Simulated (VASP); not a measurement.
# LuBi2BrO4 (P4/mmm) in VASP: a series of runs

The runs below take LuBi2BrO4 through single point, with PBEsol.

All numbers are computed with VASP 6.6.1; they aren't measurements. Logs are shortened: lines on timing, memory, paths and dates and some standing lists are left out, and cuts for length are marked.

## 1. The cell of the first run

Symmetry: P4/mmm, No. 123, tetragonal system. Conventional cell: a = 3.836 Å, b = 3.836 Å, c = 9.085 Å, α = 90.00°, β = 90.00°, γ = 90.00°. Lu (site symmetry 4/mmm) has 8 O at 2.34 Å within 3.1 Å. Within 2.9 Å of Bi (site symmetry 4mm) lie 4 O at 2.22 Å. Br (site symmetry 4/mmm) has 8 Bi at 3.42 Å and 8 O at 3.74 Å and 4 Br at 3.84 Å and 2 Lu at 4.54 Å within 4.6 Å. Within 2.9 Å of O (site symmetry 2mm) lie 2 Bi at 2.22 Å and 2 Lu at 2.34 Å and 5 O at 2.67 to 2.71 Å.

## 2. Single point, PBEsol

File INCAR:

```
SYSTEM = LuBi2BrO4
ALGO = Normal
EDIFF = 1E-6
ENCUT = 600
GGA = PS
GGA_COMPAT = .FALSE.
ISIF = 2
ISMEAR = 0
LASPH = .TRUE.
LCHARG = .FALSE.
LREAL = .FALSE.
LWAVE = .FALSE.
NBANDS = 53
NELM = 120
PREC = Accurate
SIGMA = 0.1
```

File KPOINTS:

```
k-points
0
G
  6 6 2
  0 0 0
```

File POSCAR:

```
LuBi2BrO4
1.0
    3.8356374530      0.0000000000      0.0000000000
    0.0000000000      3.8356374530      0.0000000000
    0.0000000000      0.0000000000      9.0845534799
Lu Bi Br O
1 2 1 4
Direct
    0.0000000000      0.0000000000      0.0000000000
    0.5000000000      0.5000000000      0.7291517048
    0.5000000000      0.5000000000      0.2708482952
    0.0000000000      0.0000000000      0.5000000000
    0.5000000000      0.0000000000      0.8531667687
    0.0000000000      0.5000000000      0.8531667687
    0.5000000000      0.0000000000      0.1468332313
    0.0000000000      0.5000000000      0.1468332313
```

Potentials or basis: VASP PAW PBE potentials, release 64 (Lu, Bi_d, Br, O).

Command:

```console
$ cat potpaw_PBE.64/Lu/POTCAR potpaw_PBE.64/Bi_d/POTCAR potpaw_PBE.64/Br/POTCAR potpaw_PBE.64/O/POTCAR > POTCAR
$ mpirun -np 1 vasp_std > vasp.out
```

OUTCAR:

```text
SYSTEM = LuBi2BrO4
   EDIFF = 1E-6
   ENCUT = 600
   GGA = PS
   ISIF = 2
   ISMEAR = 0
   LASPH = .TRUE.
   LREAL = .FALSE.
   NELM = 120
   PREC = Accurate

 ion  position               nearest neighbor table
   1  0.000  0.000  0.000-   5 2.34   6 2.34   7 2.34   8 2.34   6 2.34   8 2.34   5 2.34   7 2.34
                             2 3.66   3 3.66   2 3.66   3 3.66   2 3.66   3 3.66   2 3.66   3 3.66
   2  0.500  0.500  0.729-   5 2.22   6 2.22   5 2.22   6 2.22   1 3.66   1 3.66   1 3.66   1 3.66

   3  0.500  0.500  0.271-   7 2.22   8 2.22   7 2.22   8 2.22   1 3.66   1 3.66   1 3.66   1 3.66

   4  0.000  0.000  0.500-
   5  0.500  0.000  0.853-   2 2.22   2 2.22   1 2.34   1 2.34
   6  0.000  0.500  0.853-   2 2.22   2 2.22   1 2.34   1 2.34
   7  0.500  0.000  0.147-   3 2.22   3 2.22   1 2.34   1 2.34
   8  0.000  0.500  0.147-   3 2.22   3 2.22   1 2.34   1 2.34

  LATTYP: Found a simple tetragonal cell.
 ALAT       =     3.8356374530
 C/A-ratio  =     2.3684598952

  Lattice vectors:

 A1 = (   3.8356374530,   0.0000000000,   0.0000000000)
 A2 = (   0.0000000000,   3.8356374530,   0.0000000000)
 A3 = (   0.0000000000,   0.0000000000,   9.0845534799)

Analysis of symmetry for initial positions (statically):
=====================================================================
 Subroutine PRICEL returns:
 Original cell was already a primitive cell.

 Routine SETGRP: Setting up the symmetry group for a
 simple tetragonal supercell.

 Subroutine GETGRP returns: Found 16 space group operations
 (whereof 16 operations were pure point group operations)
 out of a pool of 16 trial point group operations.

The static configuration has the point symmetry D_4h.

Analysis of symmetry for dynamics (positions and initial velocities):
=====================================================================
 Subroutine PRICEL returns:
 Original cell was already a primitive cell.

 Routine SETGRP: Setting up the symmetry group for a
 simple tetragonal supercell.

 Subroutine GETGRP returns: Found 16 space group operations
 (whereof 16 operations were pure point group operations)
 out of a pool of 16 trial point group operations.

The dynamic configuration has the point symmetry D_4h.

 Subroutine INISYM returns: Found 16 space group operations
 (whereof 16 operations are pure point group operations),
 and found     1 'primitive' translations

----------------------------------------------------------------------------------------

                                     Primitive cell

  volume of cell :     133.6530

  direct lattice vectors                    reciprocal lattice vectors
     3.835637453  0.000000000  0.000000000     0.260712857  0.000000000  0.000000000
     0.000000000  3.835637453  0.000000000     0.000000000  0.260712857  0.000000000
     0.000000000  0.000000000  9.084553480     0.000000000  0.000000000  0.110076957

  length of vectors
     3.835637453  3.835637453  9.084553480     0.260712857  0.260712857  0.110076957

  position of ions in fractional coordinates (direct lattice)
     0.000000000  0.000000000  0.000000000
     0.500000000  0.500000000  0.729151705
     0.500000000  0.500000000  0.270848295
     0.000000000  0.000000000  0.500000000
     0.500000000  0.000000000  0.853166769
     0.000000000  0.500000000  0.853166769
     0.500000000  0.000000000  0.146833231
     0.000000000  0.500000000  0.146833231

  ion indices of the primitive-cell ions
   primitive index   ion index
                 1           1
                 2           2
                 3           3
                 4           4
                 5           5
                 6           6
                 7           7
                 8           8

----------------------------------------------------------------------------------------

 KPOINTS: k-points

Automatic generation of k-mesh.
 Grid dimensions read from file:
 generate k-points for:    6    6    2

 Generating k-lattice:

  Cartesian coordinates                     Fractional coordinates (reciprocal lattice)
     0.043452143  0.000000000  0.000000000     0.166666667  0.000000000  0.000000000
     0.000000000  0.043452143  0.000000000     0.000000000  0.166666667  0.000000000
     0.000000000  0.000000000  0.055038478     0.000000000  0.000000000  0.500000000

  Length of vectors
     0.043452143  0.043452143  0.055038478

  Shift w.r.t. Gamma in fractional coordinates (k-lattice)
     0.000000000  0.000000000  0.000000000

 Subroutine IBZKPT returns following result:
 ===========================================

 Found     20 irreducible k-points:

 Following reciprocal coordinates:
            Coordinates               Weight
  0.000000  0.000000  0.000000      1.000000
  0.166667  0.000000  0.000000      4.000000
  0.333333  0.000000  0.000000      4.000000
  0.500000  0.000000  0.000000      2.000000
  0.166667  0.166667  0.000000      4.000000
  0.333333  0.166667  0.000000      8.000000
[... 12 lines left out ...]
  0.500000  0.333333  0.500000      4.000000
  0.500000  0.500000  0.500000      1.000000
   k-points           NKPTS =     20   k-points in BZ     NKDIM =     20   number of bands    NBANDS=     53
   number of dos      NEDOS =    301   number of ions     NIONS =      8
   total plane-waves  NPLWV =  81920
   dimension x,y,z NGX =    32 NGY =   32 NGZ =   80
   dimension x,y,z NGXF=    64 NGYF=   64 NGZF=  160
   ions per type =               1   2   1   4
   NGX,Y,Z   is equivalent  to a cutoff of  13.87, 13.87, 14.64 a.u.
   NGXF,Y,Z  is equivalent  to a cutoff of  27.74, 27.74, 29.28 a.u.
 SYSTEM =  LuBi2BrO4
   PREC   = accura    normal or accurate (medium, high low for compatibility)
   ISTART =      0    job   : 0-new  1-cont  2-samecut
   ICHARG =      2    charge: 1-file 2-atom 10-const
   ISPIN  =      1    spin polarized calculation?
   LNONCOLLINEAR =      F non collinear calculations
   LSORBIT =      F    spin-orbit coupling
   LASPH  =      T    aspherical Exc in radial PAW
   ENCUT  =  600.0 eV  44.10 Ry    6.64 a.u.   7.66  7.66 18.14*2*pi/ulx,y,z
   NELM   =    120;   NELMIN=  2; NELMDL= -5     # of ELM steps
   EDIFF  = 0.1E-05   stopping-criterion for ELM
   LREAL  =      F    real-space projection
   EDIFFG = 0.1E-04   stopping-criterion for IOM
   NSW    =      0    number of steps for IOM
   IBRION =     -1    ionic relax: 0-MD 1-quasi-New 2-CG
   NFREE  =      0    steps in history (QN), initial steepest desc. (CG)
   ISIF   =      2    stress and relaxation
   ISYM   =      2    0-nonsym 1-usesym 2-fastsym
   POTIM  = 0.5000    time-step for ionic-motion
   TEBEG  =    0.0;   TEEND  =   0.0 temperature during run
   PSTRESS=    0.0 pullay stress
   NELECT =      86.0000    total number of electrons
   NUPDOWN=      -1.0000    fix difference up-down
   EMIN   =  10.00;   EMAX   =-10.00  energy-range for DOS
   EFERMI =   0.00;   METHOD = LEGACY
   ISMEAR =     0;   SIGMA  =   0.10  broadening in eV -4-tet -1-fermi 0-gaus
   EFERMI_NEDOS =   21; number of points for ismear=-14 and -15
   IALGO  =     38    algorithm
   IMIX   =      4    mixing-type and parameters
     AMIX     =   0.40;   BMIX     =  1.00
     AMIX_MAG =   1.60;   BMIX_MAG =  1.00
  volume/ion in A,a.u.               =      16.71       112.74
  Fermi-wavevector in a.u.,A,eV,Ry     =   1.413345  2.670834 27.178225  1.997543
  Thomas-Fermi vector in A             =   2.535000
   LORBIT       =      0    0 simple, 1 ext, 2 COOP (PROOUT), +10 PAW based schemes
   GGA     = PS    functional components
   LHFCALC =     F    Hartree Fock is set to
   AEXX    =    0.0000 exact exchange contribution
   IVDW    =     0    specifies the selected vdW correction
   LEPSILON=     F    determine dielectric tensor
   LRPA    =     F    only Hartree local field effects (RPA)
 non-spin polarized calculation
 Gauss-broadening in eV      SIGMA  =   0.10
  energy-cutoff  :      600.00
  volume of cell :      133.65
 maximum number of plane-waves:      4492
 NGX is ok and might be reduce to    32
   NGX = 15   NGY = 15   NGZ = 37

 number of electron      86.0000024 magnetization

 Free energy of the ion-electron system (eV)
  ---------------------------------------------------
  ext. energy  EPLUGINS =         0.00000000
  ---------------------------------------------------
  free energy    TOTEN  =       -52.36914343 eV

  energy without entropy =      -52.36914343  energy(sigma->0) =      -52.36914343

 E-fermi :   5.0628     XC(G=0): -10.8954

 val. band max:        4.4602882897   @ k =   0.5000   0.5000   0.0000
 cond. band min:       5.6879178084   @ k =   0.0000   0.0000   0.0000
 fundamental gap:      1.2276295186
 Fermi energy:         5.0628199927

 k-point     1 :       0.0000    0.0000    0.0000
  band No.  band energies     occupation
      1     -49.2300      2.00000
      2     -20.1512      2.00000
      3     -19.9659      2.00000
      4     -19.9659      2.00000
      5     -17.7422      2.00000
      6     -17.7366      2.00000
[... 45 lines left out ...]
     52      10.9838      0.00000
     53      11.7820      0.00000

 k-point     2 :       0.1667    0.0000    0.0000
  band No.  band energies     occupation
      1     -49.2293      2.00000
      2     -20.1315      2.00000
      3     -20.0377      2.00000
      4     -19.9630      2.00000
      5     -17.7205      2.00000
      6     -17.7186      2.00000
[... 45 lines left out ...]
     52      11.6913      0.00000
     53      12.4052      0.00000
[... 950 lines left out ...]
     52      12.5736      0.00000
     53      13.0891      0.00000

 k-point    20 :       0.5000    0.5000    0.5000
  band No.  band energies     occupation
      1     -49.2237      2.00000
      2     -20.2271      2.00000
      3     -20.2271      2.00000
      4     -19.9884      2.00000
      5     -17.6702      2.00000
      6     -17.6702      2.00000
[... 45 lines left out ...]
     52      11.9595      0.00000
     53      13.0515      0.00000

------------------------ aborting loop because EDIFF is reached ----------------------------------------

  FORCE on cell =-STRESS in cart. coord.  units (eV):
  Direction    XX          YY          ZZ          XY          YZ          ZX
  --------------------------------------------------------------------------------------
  -------------------------------------------------------------------------------------
  Total        0.2415814      0.2415814      0.2518041      0.0000000     -0.0000000      0.0000000
  in kB        2.8959787      2.8959787      3.0185242      0.0000000     -0.0000000      0.0000000
  external PRESSURE =       2.9368272 kB  Pullay stress =       0.0000000 kB

 VOLUME and BASIS-vectors are now :
 -----------------------------------------------------------------------------
  energy-cutoff  :      600.00
  volume of cell :      133.65
      direct lattice vectors                 reciprocal lattice vectors
     3.835637453  0.000000000  0.000000000     0.260712857  0.000000000  0.000000000
     0.000000000  3.835637453  0.000000000     0.000000000  0.260712857  0.000000000
     0.000000000  0.000000000  9.084553480     0.000000000  0.000000000  0.110076957

 POSITION                                       TOTAL-FORCE (eV/Angst)
 -----------------------------------------------------------------------------------
      0.00000      0.00000      0.00000         0.000000      0.000000      0.000000
      1.91782      1.91782      6.62402        -0.000000     -0.000000     -0.069654
      1.91782      1.91782      2.46054        -0.000000     -0.000000      0.069654
      0.00000      0.00000      4.54228         0.000000      0.000000      0.000000
      1.91782      0.00000      7.75064         0.000000      0.000000     -0.010665
      0.00000      1.91782      7.75064         0.000000      0.000000     -0.010665
      1.91782      0.00000      1.33391         0.000000      0.000000      0.010665
      0.00000      1.91782      1.33391         0.000000      0.000000      0.010665
 -----------------------------------------------------------------------------------
    total drift:                                0.000000      0.000000     -0.000000

  FREE ENERGIE OF THE ION-ELECTRON SYSTEM (eV)
  ---------------------------------------------------
  free  energy   TOTEN  =       -52.3691434328 eV

  energy  without entropy=      -52.3691434328  energy(sigma->0) =      -52.36914343
```

Wall time 4.3 min (1 thread of Intel Xeon 8259CL, shared host); peak memory 0.39 GiB.

Results:

- Free energy: -52.3691 eV
- Pressure: 0.3 GPa
- Largest force: 0.070 eV/Å
- Band gap on the k mesh: 1.23 eV (least direct gap 1.55 eV)

Forces on the atoms (eV/Å):
```
Lu   0.000  0.000  0.000
Bi   0.000  0.000 -0.070
Bi   0.000  0.000  0.070
Br   0.000  0.000  0.000
O    0.000  0.000 -0.011
O    0.000  0.000 -0.011
O    0.000  0.000  0.011
O    0.000  0.000  0.011
```

Caveat: the PAW data sets were made with another functional, which shifts forces and pressure a little; spin-orbit coupling is left out, which moves the levels of the heavy elements.

## 3. Single point, PBEsol

This run uses another cell than the first one, of 16.93 Å³/atom.

File INCAR:

```
SYSTEM = LuBi2BrO4
PREC = Accurate
ENCUT = 600
EDIFF = 1E-6
ISMEAR = 0
SIGMA = 0.1
LREAL = .False.
LASPH = .True.
NELM = 120
ALGO = Normal
ISIF = 2
LWAVE = .False.
LCHARG = .False.
GGA = PS
NBANDS = 53
GGA_COMPAT = .False.
```

File KPOINTS:

```
regular mesh
0
Gamma
  6 6 2
  0 0 0
```

File POSCAR:

```
LuBi2BrO4
1.0
    3.8640594399      0.0000000000      0.0000000000
    0.0000000000      3.8640594399      0.0000000000
    0.0000000000      0.0000000000      9.0697311309
Lu Bi Br O
1 2 1 4
Direct
    0.0000000000      0.0000000000      0.0000000000
    0.5000000000      0.5000000000      0.7258918967
    0.5000000000      0.5000000000      0.2741081033
    0.0000000000      0.0000000000      0.5000000000
    0.5000000000      0.0000000000      0.8463851017
    0.0000000000      0.5000000000      0.8463851017
    0.5000000000      0.0000000000      0.1536148983
    0.0000000000      0.5000000000      0.1536148983
```

Potentials or basis: VASP PAW PBE potentials, release 64 (Lu, Bi_d, Br, O).

Command:

```console
$ cat potpaw_PBE.64/Lu/POTCAR potpaw_PBE.64/Bi_d/POTCAR potpaw_PBE.64/Br/POTCAR potpaw_PBE.64/O/POTCAR > POTCAR
$ mpirun -np 1 vasp_std > vasp.out
```

Wall time 3.8 min (1 thread of Intel Xeon 8259CL, shared host); peak memory 0.38 GiB.

It converged, with:

- Free energy: -52.2941 eV
- Pressure: -1.8 GPa
- Largest force: 0.656 eV/Å
- Band gap on the k mesh: 1.18 eV (least direct gap 1.62 eV)

Forces in eV/Å, atoms in the order of the input:
```
Lu   0.000  0.000  0.000
Bi   0.000  0.000 -0.307
Bi   0.000  0.000  0.307
Br   0.000  0.000  0.000
O    0.000  0.000  0.656
O    0.000  0.000  0.656
O    0.000  0.000 -0.656
O    0.000  0.000 -0.656
```

Stress tensor (GPa, compression positive):
```
-1.57  0.00  0.00
 0.00 -1.57  0.00
 0.00  0.00 -2.14
```

Levels at points of the mesh, in eV from the valence-band top:
```csv
k point,band 41,band 42,band 43,band 44,band 45,band 46
"(0.00, 0.00, 0.00)",-0.85,-0.85,-0.44,1.18,3.77,5.14
"(0.50, 0.00, 0.00)",-1.04,-0.57,-0.27,3.00,4.82,4.90
"(0.50, 0.50, 0.00)",-0.92,-0.89,-0.06,3.60,3.60,3.70
"(0.00, 0.00, 0.50)",-0.85,-0.85,-0.71,1.62,3.20,5.37
"(0.50, 0.00, 0.50)",-1.07,-1.06,0.00,3.76,4.82,4.97
"(0.50, 0.50, 0.50)",-0.92,-0.89,-0.06,3.41,3.41,4.76
```

Caveat: the PAW data sets were made with another functional, which shifts forces and pressure a little; spin-orbit coupling is left out, which moves the levels of the heavy elements. A k mesh can miss the band edges.

(Continued in part 2 of 2.)
